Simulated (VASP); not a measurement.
# Sr3Ca (Fm-3m) in VASP: notebook

The runs below take Sr3Ca through single point, with r2SCAN.

Program: VASP 6.6.1. These are calculated values, not measurements. Logs are shortened: lines on timing, memory, paths and dates and some standing lists are left out, and cuts for length are marked.

## 1. The cell of the first run

The structure is cubic, space group Fm-3m (No. 225). Conventional cell: a = 9.333 Å, b = 9.333 Å, c = 9.333 Å, α = 90.00°, β = 90.00°, γ = 90.00°. Within 5.3 Å of Sr (site symmetry -43m) lie 10 Sr at 4.04 to 4.67 Å and 4 Ca at 4.04 Å. Within 5.3 Å of Sr (site symmetry m-3m) lie 8 Sr at 4.04 Å and 6 Ca at 4.67 Å. Within 5.3 Å of Ca (site symmetry m-3m) lie 14 Sr at 4.04 to 4.67 Å.

## 2. Single point, r2SCAN

Contents of POSCAR:

```
Sr3Ca
1.0
    0.0000000000      4.6665193627      4.6665193627
    4.6665193627      0.0000000000      4.6665193627
    4.6665193627      4.6665193627      0.0000000000
Sr Ca
3 1
Direct
    0.2500000000      0.2500000000      0.2500000000
    0.7500000000      0.7500000000      0.7500000000
    0.5000000000      0.5000000000      0.5000000000
    0.0000000000      0.0000000000      0.0000000000
```

Contents of INCAR.step1:

```
SYSTEM = Sr3Ca
PREC = Accurate
ENCUT = 520
ISMEAR = -1
SIGMA = 0.1
LREAL = .False.
LASPH = .True.
NELM = 60
NBANDS = 28
GGA = PE
ALGO = Normal
EDIFF = 1E-4
LWAVE = .True.
LCHARG = .False.
```

Contents of INCAR.step2:

```
SYSTEM = Sr3Ca
PREC = Accurate
ENCUT = 520
EDIFF = 1E-6
ISMEAR = -1
SIGMA = 0.1
LREAL = .False.
LASPH = .True.
NELM = 60
ALGO = Normal
ISIF = 2
LWAVE = .False.
LCHARG = .False.
METAGGA = R2SCAN
LMIXTAU = .True.
NBANDS = 28
ISTART = 1
```

Contents of KPOINTS:

```
Automatic mesh
0
Gamma
  4 4 4
  0 0 0
```

Potentials or basis: VASP PAW PBE potentials, release 64 (Sr_sv, Ca_sv).

Command:

```
> cat potpaw_PBE.64/Sr_sv/POTCAR potpaw_PBE.64/Ca_sv/POTCAR > POTCAR
> cp INCAR.step1 INCAR
> mpirun -np 1 vasp_std > vasp.out
> cp INCAR.step2 INCAR
> mpirun -np 1 vasp_std > vasp.out
```

OUTCAR:

```text
SYSTEM = Sr3Ca
   PREC = Accurate
   ENCUT = 520
   EDIFF = 1E-6
   ISMEAR = -1
   LREAL = .False.
   LASPH = .True.
   NELM = 60
   ISIF = 2
   METAGGA = R2SCAN
   ISTART = 1

 ion  position               nearest neighbor table
   1  0.250  0.250  0.250-   4 4.04   4 4.04   3 4.04   3 4.04   4 4.04   3 4.04   4 4.04   3 4.04
                             2 4.67   2 4.67   2 4.67   2 4.67   2 4.67   2 4.67
   2  0.750  0.750  0.750-   3 4.04   3 4.04   4 4.04   4 4.04   4 4.04   4 4.04   3 4.04   3 4.04
                             1 4.67   1 4.67   1 4.67   1 4.67   1 4.67   1 4.67
   3  0.500  0.500  0.500-   1 4.04   1 4.04   2 4.04   2 4.04   2 4.04   2 4.04   1 4.04   1 4.04

   4  0.000  0.000  0.000-   2 4.04   2 4.04   1 4.04   1 4.04   2 4.04   1 4.04   2 4.04   1 4.04

  LATTYP: Found a face centered cubic cell.
 ALAT       =     9.3330387254

  Lattice vectors:

 A1 = (   0.0000000000,   4.6665193627,   4.6665193627)
 A2 = (   4.6665193627,   0.0000000000,   4.6665193627)
 A3 = (   4.6665193627,   4.6665193627,   0.0000000000)

Analysis of symmetry for initial positions (statically):
=====================================================================
 Subroutine PRICEL returns:
 Original cell was already a primitive cell.

 Routine SETGRP: Setting up the symmetry group for a
 face centered cubic supercell.

 Subroutine GETGRP returns: Found 48 space group operations
 (whereof 48 operations were pure point group operations)
 out of a pool of 48 trial point group operations.

The static configuration has the point symmetry O_h .

Analysis of symmetry for dynamics (positions and initial velocities):
=====================================================================
 Subroutine PRICEL returns:
 Original cell was already a primitive cell.

 Routine SETGRP: Setting up the symmetry group for a
 face centered cubic supercell.

 Subroutine GETGRP returns: Found 48 space group operations
 (whereof 48 operations were pure point group operations)
 out of a pool of 48 trial point group operations.

The dynamic configuration has the point symmetry O_h .

 Subroutine INISYM returns: Found 48 space group operations
 (whereof 48 operations are pure point group operations),
 and found     1 'primitive' translations

----------------------------------------------------------------------------------------

                                     Primitive cell

  volume of cell :     203.2400

  direct lattice vectors                    reciprocal lattice vectors
     0.000000000  4.666519363  4.666519363    -0.107146239  0.107146239  0.107146239
     4.666519363  0.000000000  4.666519363     0.107146239 -0.107146239  0.107146239
     4.666519363  4.666519363  0.000000000     0.107146239  0.107146239 -0.107146239

  length of vectors
     6.599454972  6.599454972  6.599454972     0.185582730  0.185582730  0.185582730

  position of ions in fractional coordinates (direct lattice)
     0.250000000  0.250000000  0.250000000
     0.750000000  0.750000000  0.750000000
     0.500000000  0.500000000  0.500000000
     0.000000000  0.000000000  0.000000000

  ion indices of the primitive-cell ions
   primitive index   ion index
                 1           1
                 2           2
                 3           3
                 4           4

----------------------------------------------------------------------------------------

 KPOINTS: Automatic mesh

Automatic generation of k-mesh.
 Grid dimensions read from file:
 generate k-points for:    4    4    4

 Generating k-lattice:

  Cartesian coordinates                     Fractional coordinates (reciprocal lattice)
    -0.026786560  0.026786560  0.026786560     0.250000000  0.000000000  0.000000000
     0.026786560 -0.026786560  0.026786560     0.000000000  0.250000000  0.000000000
     0.026786560  0.026786560 -0.026786560     0.000000000  0.000000000  0.250000000

  Length of vectors
     0.046395683  0.046395683  0.046395683

  Shift w.r.t. Gamma in fractional coordinates (k-lattice)
     0.000000000  0.000000000  0.000000000

 Subroutine IBZKPT returns following result:
 ===========================================

 Found      8 irreducible k-points:

 Following reciprocal coordinates:
            Coordinates               Weight
  0.000000  0.000000  0.000000      1.000000
  0.250000  0.000000  0.000000      8.000000
  0.500000  0.000000  0.000000      4.000000
  0.250000  0.250000  0.000000      6.000000
  0.500000  0.250000  0.000000     24.000000
 -0.250000  0.250000  0.000000     12.000000
  0.500000  0.500000  0.000000      3.000000
 -0.250000  0.500000  0.250000      6.000000
   k-points           NKPTS =      8   k-points in BZ     NKDIM =      8   number of bands    NBANDS=     28
   number of dos      NEDOS =    301   number of ions     NIONS =      4
   total plane-waves  NPLWV = 125000
   dimension x,y,z NGX =    50 NGY =   50 NGZ =   50
   dimension x,y,z NGXF=   100 NGYF=  100 NGZF=  100
   ions per type =               3   1
   NGX,Y,Z   is equivalent  to a cutoff of  12.60, 12.60, 12.60 a.u.
   NGXF,Y,Z  is equivalent  to a cutoff of  25.19, 25.19, 25.19 a.u.
 SYSTEM =  Sr3Ca
   PREC   = accura    normal or accurate (medium, high low for compatibility)
   ISTART =      1    job   : 0-new  1-cont  2-samecut
   ICHARG =      0    charge: 1-file 2-atom 10-const
   ISPIN  =      1    spin polarized calculation?
   LNONCOLLINEAR =      F non collinear calculations
   LSORBIT =      F    spin-orbit coupling
   LASPH  =      T    aspherical Exc in radial PAW
   ENCUT  =  520.0 eV  38.22 Ry    6.18 a.u.  12.27 12.27 12.27*2*pi/ulx,y,z
   NELM   =     60;   NELMIN=  2; NELMDL=  0     # of ELM steps
   EDIFF  = 0.1E-05   stopping-criterion for ELM
   LREAL  =      F    real-space projection
   EDIFFG = 0.1E-04   stopping-criterion for IOM
   NSW    =      0    number of steps for IOM
   IBRION =     -1    ionic relax: 0-MD 1-quasi-New 2-CG
   NFREE  =      0    steps in history (QN), initial steepest desc. (CG)
   ISIF   =      2    stress and relaxation
   ISYM   =      2    0-nonsym 1-usesym 2-fastsym
   POTIM  = 0.5000    time-step for ionic-motion
   TEBEG  =    0.0;   TEEND  =   0.0 temperature during run
   PSTRESS=    0.0 pullay stress
   NELECT =      40.0000    total number of electrons
   NUPDOWN=      -1.0000    fix difference up-down
   EMIN   =  10.00;   EMAX   =-10.00  energy-range for DOS
   EFERMI =   0.00;   METHOD = LEGACY
   ISMEAR =    -1;   SIGMA  =   0.10  broadening in eV -4-tet -1-fermi 0-gaus
   EFERMI_NEDOS =   21; number of points for ismear=-14 and -15
   IALGO  =     38    algorithm
   IMIX   =      4    mixing-type and parameters
     AMIX     =   0.40;   BMIX     =  1.00
     AMIX_MAG =   1.60;   BMIX_MAG =  1.00
  volume/ion in A,a.u.               =      50.81       342.88
  Fermi-wavevector in a.u.,A,eV,Ry     =   0.952266  1.799522 12.337915  0.906811
  Thomas-Fermi vector in A             =   2.080813
   LORBIT       =      0    0 simple, 1 ext, 2 COOP (PROOUT), +10 PAW based schemes
   METAGGA = R2SCAN    functional components
   LHFCALC =     F    Hartree Fock is set to
   AEXX    =    0.0000 exact exchange contribution
   IVDW    =     0    specifies the selected vdW correction
   LEPSILON=     F    determine dielectric tensor
   LRPA    =     F    only Hartree local field effects (RPA)
 non-spin polarized calculation
  energy-cutoff  :      520.00
  volume of cell :      203.24
 maximum number of plane-waves:      5577
 NGX is ok and might be reduce to    50
   NGX = 25   NGY = 25   NGZ = 25

 number of electron      39.9999998 magnetization

 Free energy of the ion-electron system (eV)
  ---------------------------------------------------
  ext. energy  EPLUGINS =         0.00000000
  ---------------------------------------------------
  free energy    TOTEN  =       -52.30699498 eV

  energy without entropy =      -52.08994231  energy(sigma->0) =      -52.19846864

 E-fermi :   1.7407     XC(G=0):  -7.9358

 val. band max:        1.7370878122   @ k =   0.2500   0.0000   0.0000
 cond. band min:       1.7754557095   @ k =   0.5000   0.0000   0.0000
 fundamental gap:      0.0383678974
 Fermi energy:         1.7406951781

 k-point     1 :       0.0000    0.0000    0.0000
  band No.  band energies     occupation
      1     -42.3260      2.00000
      2     -36.1559      2.00000
      3     -36.0916      2.00000
      4     -36.0905      2.00000
      5     -22.4192      2.00000
      6     -22.4192      2.00000
[... 20 lines left out ...]
     27       4.4708      0.00000
     28       4.4708      0.00000

 k-point     2 :       0.2500    0.0000    0.0000
  band No.  band energies     occupation
      1     -42.3260      2.00000
      2     -36.1546      2.00000
      3     -36.0922      2.00000
      4     -36.0911      2.00000
      5     -22.4192      2.00000
      6     -22.4192      2.00000
[... 20 lines left out ...]
     27       4.1054      0.00000
     28       4.1237      0.00000

 k-point     3 :       0.5000    0.0000    0.0000
  band No.  band energies     occupation
      1     -42.3260      2.00000
      2     -36.1533      2.00000
      3     -36.0927      2.00000
      4     -36.0919      2.00000
      5     -22.4193      2.00000
      6     -22.4193      2.00000
[... 20 lines left out ...]
     27       3.2526      0.00000
     28       3.2526      0.00000

 k-point     4 :       0.2500    0.2500    0.0000
  band No.  band energies     occupation
      1     -42.3260      2.00000
      2     -36.1542      2.00000
      3     -36.0925      2.00000
      4     -36.0912      2.00000
      5     -22.4193      2.00000
      6     -22.4192      2.00000
[... 20 lines left out ...]
     27       4.2674      0.00000
     28       4.7307      0.00000

 k-point     5 :       0.5000    0.2500    0.0000
  band No.  band energies     occupation
      1     -42.3260      2.00000
      2     -36.1529      2.00000
      3     -36.0929      2.00000
      4     -36.0921      2.00000
      5     -22.4193      2.00000
      6     -22.4193      2.00000
[... 20 lines left out ...]
     27       3.6742      0.00000
     28       3.7455      0.00000

 k-point     6 :      -0.2500    0.2500    0.0000
  band No.  band energies     occupation
      1     -42.3260      2.00000
      2     -36.1534      2.00000
      3     -36.0926      2.00000
      4     -36.0920      2.00000
      5     -22.4193      2.00000
      6     -22.4192      2.00000
[... 20 lines left out ...]
     27       3.7869      0.00000
     28       4.1378      0.00000

 k-point     7 :       0.5000    0.5000    0.0000
  band No.  band energies     occupation
      1     -42.3260      2.00000
      2     -36.1525      2.00000
      3     -36.0935      2.00000
      4     -36.0920      2.00000
      5     -22.4194      2.00000
      6     -22.4194      2.00000
[... 20 lines left out ...]
     27       4.1711      0.00000
     28       4.1722      0.00000

 k-point     8 :      -0.2500    0.5000    0.2500
  band No.  band energies     occupation
      1     -42.3260      2.00000
      2     -36.1525      2.00000
      3     -36.0927      2.00000
      4     -36.0927      2.00000
      5     -22.4194      2.00000
      6     -22.4192      2.00000
[... 20 lines left out ...]
     27       3.6174      0.00000
     28       3.6553      0.00000

------------------------ aborting loop because EDIFF is reached ----------------------------------------

  FORCE on cell =-STRESS in cart. coord.  units (eV):
  Direction    XX          YY          ZZ          XY          YZ          ZX
  --------------------------------------------------------------------------------------
  -------------------------------------------------------------------------------------
  Total        0.5149260      0.5149260      0.5149260      0.0000000      0.0000000      0.0000000
  in kB        4.0592540      4.0592540      4.0592540      0.0000000      0.0000000      0.0000000
  external PRESSURE =       4.0592540 kB  Pullay stress =       0.0000000 kB

 VOLUME and BASIS-vectors are now :
 -----------------------------------------------------------------------------
  energy-cutoff  :      520.00
  volume of cell :      203.24
      direct lattice vectors                 reciprocal lattice vectors
     0.000000000  4.666519363  4.666519363    -0.107146239  0.107146239  0.107146239
     4.666519363  0.000000000  4.666519363     0.107146239 -0.107146239  0.107146239
     4.666519363  4.666519363  0.000000000     0.107146239  0.107146239 -0.107146239

 POSITION                                       TOTAL-FORCE (eV/Angst)
 -----------------------------------------------------------------------------------
      2.33326      2.33326      2.33326         0.000000      0.000000      0.000000
      6.99978      6.99978      6.99978        -0.000000     -0.000000     -0.000000
      4.66652      4.66652      4.66652         0.000000     -0.000000     -0.000000
      0.00000      0.00000      0.00000         0.000000     -0.000000      0.000000
 -----------------------------------------------------------------------------------
    total drift:                               -0.000000     -0.000000     -0.000000

  FREE ENERGIE OF THE ION-ELECTRON SYSTEM (eV)
  ---------------------------------------------------
  free  energy   TOTEN  =       -52.3069949751 eV

  energy  without entropy=      -52.0899423086  energy(sigma->0) =      -52.19846864
```

Wall time 6.7 min (1 thread of Intel Xeon Platinum 8259CL at 2.50GHz (Skylake/Cascade Lake), shared host); peak memory 0.4 GiB.

What came out:

```
Free energy            : -52.3070 eV
Pressure               : 0.4 GPa
Band gap on the k mesh : zero (band 20 reaches 2.02 eV, above the bottom of band 21 at 1.71 eV)
```

Caveat: the PAW data sets were made with another functional, which shifts forces and pressure a little.

(Part 1 of 3 ends here.)
